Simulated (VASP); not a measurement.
# O (I4_1/amd) in VASP: notebook

O is run at these levels: r2SCAN; tasks: single point.

All numbers are computed with VASP 6.6.1; they aren't measurements. Logs are shortened: lines on timing, memory, paths and dates and some standing lists are left out, and cuts for length are marked.

**1. The cell of the first run**

It takes space group I4_1/amd (No. 141, tetragonal). Conventional cell: a = 3.070 Å, b = 3.070 Å, c = 3.908 Å, α = 90.00°, β = 90.00°, γ = 90.00°. O (site symmetry -4m2) has 4 O at 1.82 Å within 2.4 Å.

**2. Single point, r2SCAN (strain -0.1000 x Voigt [0, 0, 1, 0, 0, 0])**

Contents of POSCAR:

```
O
1.0
    0.0000000000      2.1708564400      1.9537707960
    2.1708564400      0.0000000000      1.9537707960
    2.1708564400      2.1708564400      0.0000000000
O
2
Direct
    0.2500000000      0.2500000000      0.2500000000
    0.0000000000      0.0000000000      0.0000000000
```

Contents of INCAR.step1:

```
PREC     = Accurate       # precision mode
ENCUT    = 520            # plane-wave cutoff, eV
ISMEAR   = 0              # smearing method
SIGMA    = 0.15           # smearing width, eV
LREAL    = F              # projectors in reciprocal space
LASPH    = T              # aspherical terms in the spheres
NELM     = 100            # most SCF steps
NBANDS   = 13             # bands
GGA      = PE             # functional
ALGO     = Normal         # electronic algorithm
EDIFF    = 1E-4           # SCF threshold, eV
LWAVE    = T              # write WAVECAR
LCHARG   = F              # write CHGCAR
```

Contents of INCAR.step2:

```
PREC     = Accurate       # precision mode
ENCUT    = 520            # plane-wave cutoff, eV
EDIFF    = 1E-6           # SCF threshold, eV
ISMEAR   = 0              # smearing method
SIGMA    = 0.15           # smearing width, eV
LREAL    = F              # projectors in reciprocal space
LASPH    = T              # aspherical terms in the spheres
NELM     = 100            # most SCF steps
ALGO     = Normal         # electronic algorithm
ISIF     = 2              # what is computed and relaxed
LWAVE    = F              # write WAVECAR
LCHARG   = F              # write CHGCAR
METAGGA  = R2SCAN         # meta-GGA
LMIXTAU  = T            
NBANDS   = 13             # bands
ISTART   = 1
```

Contents of KPOINTS:

```
Automatic mesh
0
Gamma
  18 18 18
```

Potentials or basis: VASP PAW PBE potentials, release 64 (O).

The run is started by

```bash
$ cat potpaw_PBE.64/O/POTCAR > POTCAR
$ cp INCAR.step1 INCAR
$ mpirun -np 1 vasp_std > vasp.out
$ cp INCAR.step2 INCAR
$ mpirun -np 1 vasp_std > vasp.out
```

OUTCAR:

```text
PREC = Accurate
   ENCUT = 520
   EDIFF = 1E-6
   ISMEAR = 0
   LREAL = F
   LASPH = T
   NELM = 100
   ISIF = 2
   METAGGA = R2SCAN
   ISTART = 1

 ion  position               nearest neighbor table
   1  0.250  0.250  0.250-   2 1.82   2 1.82   2 1.82   2 1.82
   2  0.000  0.000  0.000-   1 1.82   1 1.82   1 1.82   1 1.82

  LATTYP: Found a body centered tetragonal cell.
 ALAT       =     3.0700546194
 C/A-ratio  =     1.2727922061

  Lattice vectors:

 A1 = (   0.0000000000,  -2.1708564400,  -1.9537707960)
 A2 = (   0.0000000000,   2.1708564400,  -1.9537707960)
 A3 = (   2.1708564400,   0.0000000000,   1.9537707960)

Analysis of symmetry for initial positions (statically):
=====================================================================
 Subroutine PRICEL returns:
 Original cell was already a primitive cell.

 Routine SETGRP: Setting up the symmetry group for a
 body centered tetragonal supercell.

 Subroutine GETGRP returns: Found 16 space group operations
 (whereof  8 operations were pure point group operations)
 out of a pool of 16 trial point group operations.

The static configuration has the point symmetry D_2d.
 The point group associated with its full space group is D_4h.

Analysis of symmetry for dynamics (positions and initial velocities):
=====================================================================
 Subroutine PRICEL returns:
 Original cell was already a primitive cell.

 Routine SETGRP: Setting up the symmetry group for a
 body centered tetragonal supercell.

 Subroutine GETGRP returns: Found 16 space group operations
 (whereof  8 operations were pure point group operations)
 out of a pool of 16 trial point group operations.

The dynamic configuration has the point symmetry D_2d.
 The point group associated with its full space group is D_4h.

 Subroutine INISYM returns: Found 16 space group operations
 (whereof  8 operations are pure point group operations),
 and found     1 'primitive' translations

----------------------------------------------------------------------------------------

                                     Primitive cell

  volume of cell :      18.4147

  direct lattice vectors                    reciprocal lattice vectors
     0.000000000  2.170856440  1.953770796    -0.230323844  0.230323844  0.255915382
     2.170856440  0.000000000  1.953770796     0.230323844 -0.230323844  0.255915382
     2.170856440  2.170856440  0.000000000     0.230323844  0.230323844 -0.255915382

  length of vectors
     2.920588640  2.920588640  3.070054619     0.414235234  0.414235234  0.414235234

  position of ions in fractional coordinates (direct lattice)
     0.250000000  0.250000000  0.250000000
     0.000000000  0.000000000  0.000000000

  ion indices of the primitive-cell ions
   primitive index   ion index
                 1           1
                 2           2

----------------------------------------------------------------------------------------

 KPOINTS: Automatic mesh

Automatic generation of k-mesh.
 Grid dimensions read from file:
 generate k-points for:   18   18   18

 Generating k-lattice:

  Cartesian coordinates                     Fractional coordinates (reciprocal lattice)
    -0.012795769  0.012795769  0.014217521     0.055555556 -0.000000000  0.000000000
     0.012795769 -0.012795769  0.014217521    -0.000000000  0.055555556  0.000000000
     0.012795769  0.012795769 -0.014217521     0.000000000  0.000000000  0.055555556

  Length of vectors
     0.023013069  0.023013069  0.023013069

  Shift w.r.t. Gamma in fractional coordinates (k-lattice)
     0.000000000  0.000000000  0.000000000

 Subroutine IBZKPT returns following result:
 ===========================================

 Found    480 irreducible k-points:

 Following reciprocal coordinates:
            Coordinates               Weight
  0.000000  0.000000  0.000000      1.000000
  0.055556  0.000000  0.000000      8.000000
  0.111111  0.000000  0.000000      8.000000
  0.166667  0.000000  0.000000      8.000000
  0.222222  0.000000  0.000000      8.000000
  0.277778 -0.000000  0.000000      8.000000
[... 16 lines left out ...]
 -0.277778  0.055556  0.000000      8.000000
 -0.222222  0.055556  0.000000      8.000000
 [... further k-points ...]
   k-points           NKPTS =    480   k-points in BZ     NKDIM =    480   number of bands    NBANDS=     13
   number of dos      NEDOS =    301   number of ions     NIONS =      2
   total plane-waves  NPLWV =  13824
   dimension x,y,z NGX =    24 NGY =   24 NGZ =   24
   dimension x,y,z NGXF=    48 NGYF=   48 NGZF=   48
   ions per type =               2
   NGX,Y,Z   is equivalent  to a cutoff of  13.66, 13.66, 13.00 a.u.
   NGXF,Y,Z  is equivalent  to a cutoff of  27.32, 27.32, 25.99 a.u.
 SYSTEM =  unknown system
   PREC   = accura    normal or accurate (medium, high low for compatibility)
   ISTART =      1    job   : 0-new  1-cont  2-samecut
   ICHARG =      0    charge: 1-file 2-atom 10-const
   ISPIN  =      1    spin polarized calculation?
   LNONCOLLINEAR =      F non collinear calculations
   LSORBIT =      F    spin-orbit coupling
   LASPH  =      T    aspherical Exc in radial PAW
   ENCUT  =  520.0 eV  38.22 Ry    6.18 a.u.   5.43  5.43  5.71*2*pi/ulx,y,z
   NELM   =    100;   NELMIN=  2; NELMDL=  0     # of ELM steps
   EDIFF  = 0.1E-05   stopping-criterion for ELM
   LREAL  =      F    real-space projection
   EDIFFG = 0.1E-04   stopping-criterion for IOM
   NSW    =      0    number of steps for IOM
   IBRION =     -1    ionic relax: 0-MD 1-quasi-New 2-CG
   NFREE  =      0    steps in history (QN), initial steepest desc. (CG)
   ISIF   =      2    stress and relaxation
   ISYM   =      2    0-nonsym 1-usesym 2-fastsym
   POTIM  = 0.5000    time-step for ionic-motion
   TEBEG  =    0.0;   TEEND  =   0.0 temperature during run
   PSTRESS=    0.0 pullay stress
   NELECT =      12.0000    total number of electrons
   NUPDOWN=      -1.0000    fix difference up-down
   EMIN   =  10.00;   EMAX   =-10.00  energy-range for DOS
   EFERMI =   0.00;   METHOD = LEGACY
   ISMEAR =     0;   SIGMA  =   0.15  broadening in eV -4-tet -1-fermi 0-gaus
   EFERMI_NEDOS =   21; number of points for ismear=-14 and -15
   IALGO  =     38    algorithm
   IMIX   =      4    mixing-type and parameters
     AMIX     =   0.40;   BMIX     =  1.00
     AMIX_MAG =   1.60;   BMIX_MAG =  1.00
  volume/ion in A,a.u.               =       9.21        62.13
  Fermi-wavevector in a.u.,A,eV,Ry     =   1.419319  2.682124 27.408474  2.014466
  Thomas-Fermi vector in A             =   2.540352
   LORBIT       =      0    0 simple, 1 ext, 2 COOP (PROOUT), +10 PAW based schemes
   METAGGA = R2SCAN    functional components
   LHFCALC =     F    Hartree Fock is set to
   AEXX    =    0.0000 exact exchange contribution
   IVDW    =     0    specifies the selected vdW correction
   LEPSILON=     F    determine dielectric tensor
   LRPA    =     F    only Hartree local field effects (RPA)
 non-spin polarized calculation
 Gauss-broadening in eV      SIGMA  =   0.15
  energy-cutoff  :      520.00
  volume of cell :       18.41
 maximum number of plane-waves:       519
 NGX is ok and might be reduce to    24
   NGX = 11   NGY = 11   NGZ = 11

 number of electron      12.0000002 magnetization

 Free energy of the ion-electron system (eV)
  ---------------------------------------------------
  ext. energy  EPLUGINS =         0.00000000
  ---------------------------------------------------
  free energy    TOTEN  =        -7.43047394 eV

  energy without entropy =       -7.41574716  energy(sigma->0) =       -7.42311055

 E-fermi :   1.8107     XC(G=0): -11.5380

 val. band max:        1.8065676722   @ k =   0.1667   0.0000   0.0556
 cond. band min:       1.8133213992   @ k =   0.3333   0.0556   0.1667
 fundamental gap:      0.0067537269
 Fermi energy:         1.8107081676

 k-point     1 :       0.0000    0.0000    0.0000
  band No.  band energies     occupation
      1     -22.4303      2.00000
      2     -12.3206      2.00000
      3      -3.1143      2.00000
      4      -3.1143      2.00000
      5      -2.3103      2.00000
      6       0.4440      2.00000
      7       1.2238      2.00000
      8       1.2238      2.00000
      9      12.4901      0.00000
     10      25.9661      0.00000
     11      26.3615      0.00000
     12      26.3615      0.00000
     13      27.8940      0.00000

 k-point     2 :       0.0556    0.0000    0.0000
  band No.  band energies     occupation
      1     -22.3856      2.00000
      2     -12.4187      2.00000
      3      -3.1645      2.00000
      4      -3.1331      2.00000
      5      -2.3638      2.00000
      6       0.4863      2.00000
      7       1.2757      2.00000
      8       1.2827      2.00000
      9      12.6086      0.00000
     10      25.1310      0.00000
     11      25.6215      0.00000
     12      27.3725      0.00000
     13      28.6016      0.00000

 k-point     3 :       0.1111    0.0000    0.0000
  band No.  band energies     occupation
      1     -22.2537      2.00000
      2     -12.7013      2.00000
      3      -3.3023      2.00000
      4      -3.1961      2.00000
      5      -2.5126      2.00000
      6       0.6145      2.00000
      7       1.4173      1.99979
      8       1.4552      1.99920
      9      12.9402      0.00000
     10      24.3155      0.00000
     11      24.5599      0.00000
     12      27.8007      0.00000
     13      28.6956      0.00000
[... 305 lines left out ...]
 k-point    23 :      -0.2778    0.0556    0.0000
  band No.  band energies     occupation
      1     -21.2615      2.00000
      2     -14.5463      2.00000
      3      -3.9244      2.00000
      4      -3.8970      2.00000
      5      -3.1651      2.00000
      6       1.8303      0.85327
      7       2.0433      0.02832
      8       2.3811      0.00000
      9      14.6691      0.00000
     10      20.8520      0.00000
     11      22.4992      0.00000
     12      26.1856      0.00000
     13      31.4953      0.00000

 k-point    24 :      -0.2222    0.0556    0.0000
  band No.  band energies     occupation
      1     -21.6199      2.00000
      2     -13.9457      2.00000
      3      -3.7096      2.00000
      4      -3.5785      2.00000
      5      -3.0908      2.00000
      6       1.5727      1.97517
      7       1.8326      0.83672
      8       2.0052      0.06673
      9      14.1262      0.00000
     10      21.6117      0.00000
     11      22.6546      0.00000
     12      27.0022      0.00000
     13      31.3857      0.00000

 [... further k-points ...]
[... 5 lines left out ...]
  --------------------------------------------------------------------------------------
  -------------------------------------------------------------------------------------
  Total        2.4941619      2.4941619      0.9483705      0.0000000      0.0000000      0.0000000
  in kB      217.0048330    217.0048330     82.5130765      0.0000000      0.0000000      0.0000000
  external PRESSURE =     172.1742475 kB  Pullay stress =       0.0000000 kB

 VOLUME and BASIS-vectors are now :
 -----------------------------------------------------------------------------
  energy-cutoff  :      520.00
  volume of cell :       18.41
      direct lattice vectors                 reciprocal lattice vectors
     0.000000000  2.170856440  1.953770796    -0.230323844  0.230323844  0.255915382
     2.170856440  0.000000000  1.953770796     0.230323844 -0.230323844  0.255915382
     2.170856440  2.170856440  0.000000000     0.230323844  0.230323844 -0.255915382

 POSITION                                       TOTAL-FORCE (eV/Angst)
 -----------------------------------------------------------------------------------
      1.08543      1.08543      0.97689         0.000000      0.000000      0.000000
      0.00000      0.00000      0.00000        -0.000000     -0.000000     -0.000000
 -----------------------------------------------------------------------------------
    total drift:                               -0.000000      0.000000      0.000000

  FREE ENERGIE OF THE ION-ELECTRON SYSTEM (eV)
  ---------------------------------------------------
  free  energy   TOTEN  =        -7.4304739367 eV

  energy  without entropy=       -7.4157471574  energy(sigma->0) =       -7.42311055
```

Run time: 3.4 min. Hardware: 1 thread of AMD EPYC 9R45 (Zen 5), shared host; peak memory 0.17 GiB.

What came out:

| Quantity | Value |
| --- | --- |
| Free energy | -7.4305 eV |
| Pressure | 17.2 GPa |
| Band gap on the k mesh | zero (bands 6 and 7 overlap by 1.28 eV) |

Stress tensor (GPa, compression positive):
```
21.70  0.00  0.00
 0.00 21.70  0.00
 0.00  0.00  8.25
```

Levels at points of the mesh, in eV from the Fermi level:
```csv
k point,band 2,band 3,band 4,band 5,band 6,band 7,band 8,band 9,band 10,band 11
"(0.00, 0.00, 0.00)",-14.13,-4.93,-4.93,-4.12,-1.37,-0.59,-0.59,10.68,24.16,24.55
"(0.50, 0.00, 0.00)",-17.81,-6.17,-6.00,-5.43,0.32,0.63,1.54,14.45,17.21,20.93
"(0.50, 0.50, 0.00)",-19.84,-7.56,-7.56,-2.85,-2.85,2.37,2.37,14.55,14.55,24.78
"(0.50, 0.00, 0.50)",-20.12,-6.89,-6.89,-2.44,-2.44,2.00,2.00,14.03,14.03,26.46
```

Caveat: the cell differs from its parent crystal (strain -0.1000 x Voigt [0, 0, 1, 0, 0, 0]); the stress differs along the axes, from 8 to 22 GPa; the PAW data sets were made with another functional, which shifts forces and pressure a little.

(Continued in part 2 of 2.)
